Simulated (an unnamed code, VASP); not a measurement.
**MgAu: VASP beside the unnamed code**

Aim: how closely do two programs agree when they are given the same cell, functional and k mesh?

Program: the unnamed code. Level of theory: plane waves, with VASP 6.6.1 beside it; relaxation of cell and atoms at PBE. Results are calculated unless marked as measured.

The database entry behind the starting cell differs from later determinations by our own check (0.1 to 0.3 % short, probably kX units), so it need not match the best structure at ambient conditions.

### Step 1. The starting structure

The structure is cubic, space group Pm-3m (No. 221). Conventional cell: a = 3.291 Å, b = 3.291 Å, c = 3.291 Å, α = 90.00°, β = 90.00°, γ = 90.00°. Nearest to Au lie 8 Mg at 2.85 Å. Nearest to Mg lie 8 Au at 2.85 Å. Farther neighbours are not listed.

### Step 2. VASP: relaxation of cell and atoms, PBE

The relaxed volume is the usual yardstick between codes: its relative difference is about their pressure difference at one cell divided by the bulk modulus.

Lines of VASP's logs that name or quote its potential files are left out.

INCAR reads:

```
SYSTEM = MgAu
PREC = Accurate
ENCUT = 450
EDIFF = 1E-06
NELM = 100
ISMEAR = 1
SIGMA = 0.15
LREAL = .FALSE.
ALGO = Normal
GGA = PE
NBANDS = 12
LASPH = .TRUE.
LORBIT = 11
LWAVE = .FALSE.
LCHARG = .FALSE.
KPAR = 4
IBRION = 2
NSW = 50
ISIF = 3
EDIFFG = -0.006
```

POSCAR reads:

```
MgAu
1.0
    3.2912694254      0.0000000000      0.0000000000
    0.0000000000      3.2912694254      0.0000000000
    0.0000000000      0.0000000000      3.2912694254
Au Mg
1 1
Direct
    0.0000000000      0.0000000000      0.0000000000
    0.5000000000      0.5000000000      0.5000000000
```

KPOINTS reads:

```
Automatic mesh
0
Gamma
14 14 14
0 0 0
```

The projector-augmented-wave data sets are Au and Mg (PBE family, release 64).

Run with:

```sh
$ mpirun -np 4 vasp_std
```

Numbers of over 12 decimals in the logs are rounded to 6 here.

What it wrote:

```text
[banner, memory and clock lines left out]
running    4 mpi-ranks, on    1 nodes
 distrk:  each k-point on    1 cores,    4 groups
 distr:  one band on    1 cores,    1 groups

 POSCAR found type information on POSCAR AuMg
 POSCAR found :  2 types and       2 ions
 LDA part: xc-table for (Slater+PW92), standard interpolation
 POSCAR, INCAR and KPOINTS ok, starting setup
 FFT: planning ... GRIDC
 FFT: planning ... GRID_SOFT
 FFT: planning ... GRID
 WAVECAR not read
 entering main loop
       N       E                     dE             d eps       ncg     rms          rms(c)
DAV:   1     0.420377827570E+02    0.42038E+02   -0.52959E+03  3160   0.794E+02
DAV:   2    -0.569541864271E+01   -0.47733E+02   -0.44163E+02  3220   0.162E+02
DAV:   3    -0.649335983890E+01   -0.79794E+00   -0.79552E+00  3476   0.199E+01
DAV:   4    -0.649624621981E+01   -0.28864E-02   -0.28862E-02  3120   0.145E+00
DAV:   5    -0.649627266127E+01   -0.26441E-04   -0.26442E-04  3484   0.146E-01    0.532E+00
DAV:   6    -0.599340134376E+01    0.50287E+00   -0.24071E+00  3056   0.132E+01    0.274E+00
DAV:   7    -0.597199705560E+01    0.21404E-01   -0.22188E-02  3116   0.146E+00    0.153E+00
DAV:   8    -0.595974454953E+01    0.12253E-01   -0.70748E-03  3192   0.651E-01    0.997E-02
DAV:   9    -0.595974041603E+01    0.41335E-05   -0.16825E-04  3296   0.104E-01    0.483E-02
DAV:  10    -0.595974334802E+01   -0.29320E-05   -0.81745E-06  3252   0.304E-02    0.383E-03
DAV:  11    -0.595974325670E+01    0.91320E-07   -0.67130E-08  1904   0.224E-03
   1 F= -.59597433E+01 E0= -.59593848E+01  d E =-.595974E+01
 curvature:   0.00 expect dE= 0.000E+00 dE for cont linesearch  0.000E+00
 trial: gam= 0.00000 g(F)=  0.000E+00 g(S)=  0.252E-02 ort = 0.000E+00 (trialstep = 0.100E+01)
 search vector abs. value=  0.252E-02
 bond charge predicted
       N       E                     dE             d eps       ncg     rms          rms(c)
DAV:   1    -0.599105844865E+01   -0.31315E-01   -0.47025E-01  2972   0.663E+00    0.116E+00
DAV:   2    -0.596091646778E+01    0.30142E-01   -0.12821E-01  2972   0.317E+00    0.370E-01
DAV:   3    -0.596066393538E+01    0.25253E-03   -0.79290E-04  3008   0.246E-01    0.232E-01
DAV:   4    -0.596053172493E+01    0.13221E-03   -0.31308E-04  3068   0.824E-02    0.141E-02
DAV:   5    -0.596053220048E+01   -0.47554E-06   -0.93024E-06  3248   0.241E-02
   2 F= -.59605322E+01 E0= -.59601763E+01  d E =-.788944E-03
 trial-energy change:   -0.000789  1 .order   -0.000902   -0.002524    0.000721
 step:   0.7375(harm=  0.7779)  dis= 0.00000  next Energy=    -5.960629 (dE=-0.886E-03)
 bond charge predicted
       N       E                     dE             d eps       ncg     rms          rms(c)
DAV:   1    -0.596276402268E+01   -0.22323E-02   -0.32475E-02  2988   0.174E+00    0.297E-01
DAV:   2    -0.596067303135E+01    0.20910E-02   -0.92804E-03  2980   0.847E-01    0.899E-02
DAV:   3    -0.596065817751E+01    0.14854E-04   -0.54199E-05  2996   0.663E-02    0.542E-02
DAV:   4    -0.596065347241E+01    0.47051E-05   -0.21640E-05  3076   0.216E-02    0.368E-03
DAV:   5    -0.596065362203E+01   -0.14962E-06   -0.55103E-07  1960   0.586E-03
   3 F= -.59606536E+01 E0= -.59602970E+01  d E =-.910365E-03
 curvature:  -0.38 expect dE=-0.460E-06 dE for cont linesearch -0.460E-06
 trial: gam= 0.00000 g(F)=  0.161E-64 g(S)=  0.122E-05 ort =-0.556E-04 (trialstep = 0.947E+00)
 search vector abs. value=  0.122E-05
 reached required accuracy - stopping structural energy minimisation
```

From OUTCAR (step 2):

```text
ion  position               nearest neighbor table
   1  0.000  0.000  0.000-   2 2.85   2 2.85   2 2.85   2 2.85   2 2.85   2 2.85   2 2.85   2 2.85

  LATTYP: Found a simple cubic cell.
 ALAT       =     3.2912694254

 Subroutine GETGRP returns: Found 48 space group operations
 (whereof 48 operations were pure point group operations)

The static configuration has the point symmetry O_h .

 Found    120 irreducible k-points:

   k-points           NKPTS =    120   k-points in BZ     NKDIM =    120   number of bands    NBANDS=     12

   dimension x,y,z NGX =    24 NGY =   24 NGZ =   24
   dimension x,y,z NGXF=    48 NGYF=   48 NGZF=   48

   ENCUT  =  450.0 eV  33.07 Ry    5.75 a.u.   5.69  5.69  5.69*2*pi/ulx,y,z

   NELECT =      13.0000    total number of electrons

 k-points in reciprocal lattice and weights: Automatic mesh
   0.00000000  0.00000000  0.00000000       0.000
   0.07142857  0.00000000  0.00000000       0.002
   0.14285714  0.00000000  0.00000000       0.002
   0.21428571  0.00000000  0.00000000       0.002
   0.28571429  0.00000000  0.00000000       0.002
   0.35714286  0.00000000  0.00000000       0.002
   0.42857143  0.00000000  0.00000000       0.002
   0.50000000  0.00000000  0.00000000       0.001
   0.07142857  0.07142857  0.00000000       0.004
[...]
0.50000000  0.50000000  0.42857143       0.002
   0.50000000  0.50000000  0.50000000       0.000

 average (electrostatic) potential at core
       1 -67.6723       2 -35.2523

 E-fermi :   6.4771

 k-point     1 :       0.0000    0.0000    0.0000
  band No.  band energies     occupation
    ...
      2       0.8747      2.00000
      3       0.8747      2.00000
      4       2.5101      2.00000
      5       2.5101      2.00000
      6       2.5101      2.00000
      7      11.7810      0.00000
      8      11.7810      0.00000
      9      11.7810      0.00000
     10      15.2140      0.00000
     11      15.2140      0.00000
    ...

 k-point     2 :       0.0714    0.0000    0.0000
  band No.  band energies     occupation
    ...
      2       0.8872      2.00000
      3       0.9112      2.00000
      4       2.4739      2.00000
      5       2.4739      2.00000
      6       2.5141      2.00000
      7      11.0467      0.00000
      8      11.8896      0.00000
      9      11.8896      0.00000
     10      15.1500      0.00000
     11      15.5603      0.00000
    ...

 k-point     3 :       0.1429    0.0000    0.0000
  band No.  band energies     occupation
    ...
      2       0.9226      2.00000
      3       1.0182      2.00000
      4       2.3749      2.00000
      5       2.3749      2.00000
      6       2.5254      2.00000
      7       9.6475      0.00000
      8      12.2034      0.00000
      9      12.2034      0.00000
     10      14.9711      0.00000
     11      15.8250      0.00000
    ...

  Total       -0.0041103     -0.0041103     -0.0041103     -0.0000000      0.0000000     -0.0000000
  in kB       -0.1828821     -0.1828821     -0.1828821     -0.0000000      0.0000000     -0.0000000
  external PRESSURE =      -0.1828821 kB  Pullay stress =       0.0000000 kB

  energy-cutoff  :      450.00
  volume of cell :       36.01
      direct lattice vectors                 reciprocal lattice vectors
     3.302204847 -0.000000000 -0.000000000     0.302827973 -0.000000000  0.000000000
     0.000000000  3.302204847  0.000000000     0.000000000  0.302827973 -0.000000000
    -0.000000000  0.000000000  3.302204847     0.000000000 -0.000000000  0.302827973

 POSITION                                       TOTAL-FORCE (eV/Angst)
 -----------------------------------------------------------------------------------
      0.00000      0.00000      0.00000        -0.000000      0.000000      0.000000
      1.65110      1.65110      1.65110         0.000000     -0.000000     -0.000000
 -----------------------------------------------------------------------------------
    total drift:                               -0.000000      0.000000      0.000000

  FREE ENERGIE OF THE ION-ELECTRON SYSTEM (eV)
  ---------------------------------------------------
  free  energy   TOTEN  =        -5.9606536220 eV

  energy  without entropy=       -5.9595839042  energy(sigma->0) =       -5.96029705

 reached required accuracy - stopping structural energy minimisation

 total charge
# of ion       s       p       d       tot
------------------------------------------
    1        0.693   0.326   8.688   9.708
    2        0.175   0.143   0.029   0.348
--------------------------------------------------
tot          0.869   0.469   8.717  10.055

[... 3 further parts left out ...]
```

This run has no spin polarisation. Its electron count is odd, so without a moment it is a metal by construction. The run keeps the 48 symmetry operations of its start, so it cannot find a distortion of lower symmetry.

### Step 3. The unnamed code: relaxation of cell and atoms, PBE

The unnamed code runs on its default PAW (the set named soft_2) files.

The same cell, functional, mesh and smearing now go to the unnamed code, which takes its cutoff from its data sets.

input.yaml reads:

```yaml
crystal:
  lattice:
    - [3.2912694254, 0.0, 0.0]
    - [0.0, 3.2912694254, 0.0]
    - [0.0, 0.0, 3.2912694254]
  atoms:
    - { symbol: Au, position: [0.0, 0.0, 0.0] }
    - { symbol: Mg, position: [0.5, 0.5, 0.5] }
hamiltonian:
  xc: pbe
  pseudopotentials: { kind: paw }
kpoints:
  mp_grid: { grid: [14, 14, 14] }
scf:
  occupations: { method: methfessel_paxton, width: 0.15 }
relax:
  f_tol: 0.01
  max_steps: 60
  cell: { stress_tol: 0.05 }
output:
  forces: true
  stress: true
  write_density: true
  write_potential: true
  elf: true
  volumetric_format: npy
```

Run with:

```sh
$ dft run input.yaml --threads 4 --pin off --max-ram 9216MiB --backend cpu --events-out ev --progress --plain --runs-dir out
```

What it wrote:

```text
Engine: dft, aarch64-unknown-linux-gnu
Pseudopotentials: kind: paw
Pseudopotential: Au, paw, valence charge 19, recommended cutoff 420 eV (normal), Au.paw
Pseudopotential: Mg, paw, valence charge 10, recommended cutoff 420 eV (normal), Mg.paw
Functional definition: PBE
  parameter kappa = 0.804
  parameter beta = 0.066725
  exchange = pbe_x(kappa = kappa, mu = beta*pi^2/3)
  correlation = pbe_c(beta = beta)
Crystal: 2 atoms, lattice volume = 35.653 Å³
Basis set: ecut = 420 eV, 739 PW (Γ), exchange–correlation on 48×48×48 points (8 copies of the dense FFT grid, shifted against one another)
Bands: 19, of which v1, the nominal top of the filled ones, is band 15 counted from 1 (14 counted from 0)
Symmetry: 48 space group operations
Space group: Pm-3m (ITA 221), of the structure as read, at distance tolerance 3.3e-5 Å
k-points: 120 of 2744
Non-local potential: Au, projectors of the file, l = 0: 3, l = 1: 2, l = 2: 2, l = 3: 1
Non-local potential: Mg, projectors of the file, l = 0: 3, l = 1: 2, l = 2: 1
PAW form: soft (Blöchl's): semilocal exchange-correlation on the pseudo side does not see the compensation charge
PAW one-centre angular grid: Au, 590 points (default); XC on 64 Gauss nodes
PAW one-centre angular grid: Mg, 110 points (default); XC on 64 Gauss nodes
Initial density: superposition of atomic densities (neutral atoms: chi_scale 0, normalization atom), corrected by the library's trained network
Initial wavefunctions: pseudopotential atomic-orbital guess
Functional: x = pbe(κ = 0.804, μ = 0.219515), c = pbe(β = 0.066725)
SCF iter   1: F=—  HF=-15074.349083 eV  |F-HF|=—  |Δ(HF+E_count)|=         —  Δρ=1.17e-3  dr2=6.58e-4  ethr=1.77e-3  ⟨swp⟩=4.9  Hψ=9451  notcnv=0
preconditioner: auto → none  [metal: Δε(μ)=0.012 eV  Ē_g=10.704 eV  σ=0.150 eV  W_gap=0.07  n_scr=6 (ndim 8)  ℏωp=22.4 eV  f_vac=0.000  D(μ)=0.68/eV (n_scr^D=0)  sad-step TF]
SCF iter   2: F=—  HF=-15074.350109 eV  |F-HF|=—  |Δ(HF+E_count)|=   1.03e-3  S|Δr|=    0.00e0  Δρ=7.46e-4  dr2=2.94e-4  ethr=2.27e-6  ⟨swp⟩=2.3  Hψ=4383  notcnv=0
SCF iter   3: F=—  HF=-15074.350062 eV  |F-HF|=—  |Δ(HF+E_count)|=   4.71e-5  S|Δr|=    0.00e0  Δρ=1.23e-4  dr2=7.86e-6  ethr=1.01e-6  ⟨swp⟩=2.0  Hψ=2619  notcnv=0
SCF iter   4: F=—  HF=-15074.350023 eV  |F-HF|=—  |Δ(HF+E_count)|=   3.92e-5  S|Δr|=    0.00e0  Δρ=5.40e-5  dr2=1.11e-6  ethr=2.71e-8  ⟨swp⟩=2.0  Hψ=3370  notcnv=0
SCF iter   5: F=—  HF=-15074.350023 eV  |F-HF|=—  |Δ(HF+E_count)|=   3.21e-8  S|Δr|=    0.00e0  Δρ=3.78e-5  dr2=5.40e-7  ethr=3.81e-9  ⟨swp⟩=2.1  Hψ=3704  notcnv=0
SCF iter   6: F=-15074.350023 eV  HF=-15074.350023 eV  |F-HF|=5.89e-8  |Δ(HF+E_count)|=   1.57e-7  S|Δr|=    0.00e0  Δρ=1.35e-5  dr2=6.58e-8  ethr=3.45e-10  ⟨swp⟩=6.3  Hψ=13196  notcnv=0
SCF 1 converged in 6 iterations: F = -15074.350023 eV  dr2 = 6.58e-8
  greatest PAW one-centre occupation: 1.000 electrons in one spin orbital (limit 2), on the Au atom at site 0 (counted from 0), in its partial waves of l = 0
relax step   1: F+E_penalty+E_count = -15074.35002250 eV  Δ(F+E_penalty+E_count) = +0.000e0 eV  max|allowed force component| = 9.861e-30 eV/Å  Δτ_max = 0.0000 Å  P = +1.101 GPa  Ω = 35.653 Å³  (6 SCF iters, dr2 threshold 1.00e-7 eV, accepted)
[...]
relax step   2: F+E_penalty+E_count = -15074.35059165 eV  Δ(F+E_penalty+E_count) = -5.692e-4 eV  max|allowed force component| = 7.396e-30 eV/Å  Δτ_max = 0.0000 Å  P = -0.771 GPa  Ω = 36.469 Å³  energy of the carried Pulay correction = -1.673e-4 eV  (5 SCF iters, dr2 threshold 2.00e-7 eV, accepted)
[...]
relax step   3: F+E_penalty+E_count = -15074.35150950 eV  Δ(F+E_penalty+E_count) = -9.179e-4 eV  max|allowed force component| = 2.840e-29 eV/Å  Δτ_max = 0.0000 Å  P = -0.019 GPa  Ω = 36.128 Å³  energy of the carried Pulay correction = -9.793e-5 eV  (5 SCF iters, dr2 threshold 2.00e-7 eV, accepted)
[...]
relax step   4: F+E_penalty+E_count = -15074.35161253 eV  Δ(F+E_penalty+E_count) = -1.030e-4 eV  max|allowed force component| = 1.052e-29 eV/Å  Δτ_max = 0.0000 Å  P = -0.021 GPa  Ω = 36.128 Å³  stress off target by 2.11e-2 GPa  SCF on the basis re-selected at this cell (its energy is not comparable with the rows above)  (5 SCF iters)
basis re-selected at this cell: Δ(F+E_penalty+E_count) = -1.030e-4 eV, ΔP = -0.002 GPa vs the last step (what re-selecting the basis moved, of the pressure what is left beyond the Pulay correction that the steps carried, after the strain that the cell walked since its last selection, with what the two solves' SCF thresholds leave and, on support functions, any second-order correction that the steps lacked; it is no m [...]
SCF converged after 5 iterations
Stability not checked: this state was not tested for a lower state beside it, because cold or Methfessel-Paxton smearing, or corrected tetrahedra, fill the levels in a way that the test cannot read (fill_not_monotonic; see scf.lower_state_search)
Free energy (F): -15074.351613 eV
Harris-Foulkes:  -15074.351613 eV  (|F-HF|=8.37e-11)
Internal energy: -15074.350553 eV  (E = F + TS)
E sigma→0 (E₀):  -15074.351348 eV
Entropy (-TS):   -0.001059 eV (-0.530 meV/atom)
Fermi energy:    13.621551 eV
--- Per-component energies (eV) ---
  E_band       = -626.955576
  E_kinetic    = 681.128509
  E_local      = -3535.419542  (includes V_loc(G=0)·N_el)
  E_nonlocal   = 167.085070
  E_hartree    = 1381.489110
  E_xc         = -258.105029
  E_vxc        = -314.070346  (∫ρ·V_xc dr)
  E_paw        = -9998.160781  (= ΣΔE_a)
  E_vpaw       = -388.658969  (= ΣTr[D̂ρ^β])
  E_aug_tail   = 0.001402  (compensation charges beyond the density's cutoff)
  E_ewald      = -3512.369293
  E_smearing   = -0.001059  (= −TS)
  E_closure    = 0.000000  (closes the sum)
  Σ components = -15074.351613   (vs F -15074.351613, Δ=0.00e0)
--- Forces (eV/Å), atoms counted from 1 ---
  atom   1  Au    -0.00000000     0.00000000    -0.00000000
  atom   2  Mg     0.00000000     0.00000000     0.00000000
  max |Σ_I F_I| component: 2.10e-29 eV/Å
--- Stress (GPa, compression-positive) ---
       -0.021093       0.000000       0.000000
        0.000000      -0.021093      -0.000000
        0.000000      -0.000000      -0.021093
  P = ⅓ Tr σ = -0.0211 GPa (-0.211 kbar)
--- Band table (eV; the first three rows and the last of 120) ---
  k-point 0: bands = [... 11 lower, 9.6706, 9.6706, 9.6706, 18.9127, 18.9127, 18.9127, 22.3328, 22.3328]
  k-point 1: bands = [... 11 lower, 9.6344, 9.6344, 9.6746, 18.1794, 19.0212, 19.0212, 22.2694, 22.6771]
  k-point 2: bands = [... 11 lower, 9.5357, 9.5357, 9.6859, 16.7832, 19.3346, 19.3346, 22.0923, 22.9398]
  k-point 119: bands = [... 11 lower, 10.3894, 10.3894, 15.6355, 15.6355, 15.6355, 15.9688, 18.2008, 19.4426]
--- Relaxed structure (3 steps of the walk, 3 accepted, 1 SCFs on fresh bases) ---
  F+E_penalty+E_count = -15074.35161253 eV   max|allowed force component| = 1.052e-29 eV/Å   (the final SCF, on the basis selected at the relaxed cell)
  cell:  # Å, volume = 36.1285 Å³
    - [3.305851, 0, 0]
    - [0, 3.305851, 0]
    - [0, 0, 3.305851]
  atoms:
    - { symbol: Au, position: [0, 0, 0] }
    - { symbol: Mg, position: [0.500000, 0.500000, 0.500000] }
```

Wall time 4.8 s (4 threads of Arm Neoverse V1, shared host); peak memory 0.39 GiB.

### Step 4. Differences

Known differences besides the PAW data sets themselves: both relaxations stop at a tolerance, which leaves soft axes loose, and VASP keeps its plane-wave basis; the data sets hold 29 valence electrons in the unnamed code (default PAW (the set named soft_2) files) and 13 in VASP; the cutoff is 420 eV in the unnamed code and 450 eV in VASP; the unnamed code adds a Pulay correction to the stress that steers its cell, VASP none. Total energies have different zeros and are not compared.

The two programs side by side:

| quantity | unnamed code | VASP | difference |
| --- | --- | --- | --- |
| volume (Å³) | 36.13 | 36.01 | +0.33 % |
| edge a after relaxation, in the typed setting (Å) | 3.306 | 3.302 | +0.11 % |

The walks stopped with -0.02 GPa left in the unnamed code and -0.02 GPa in VASP; each walk ends within a tolerance, so the volume difference is uncertain by about these residues over the bulk modulus, most in soft cells.

### Step 5. Results

| Quantity | Value |
| --- | --- |
| difference in volume (relaxation of cell and atoms, PBE) | 0.33 % |

What this shows: The difference in volume is 0.33 % (relaxation of cell and atoms, PBE), within the 1.2 % picked in this series as the mark of a large difference, as far as the stopping tolerances let one tell. How closely two codes agree says nothing of how well the functional describes the real material.

[Lines on the potential files, build, host, timing and source positions are cut from VASP's logs without a mark.]

[Logs are printed without paths, hosts, clocks, repeated set-up lines and the standing remarks that a program may print on its own settings, such as how far it seeks lower states.]

[Hosts, paths, dates, database ids (printed as entryN), source tags and the programs' standing remarks are cut or masked in the printed files.]
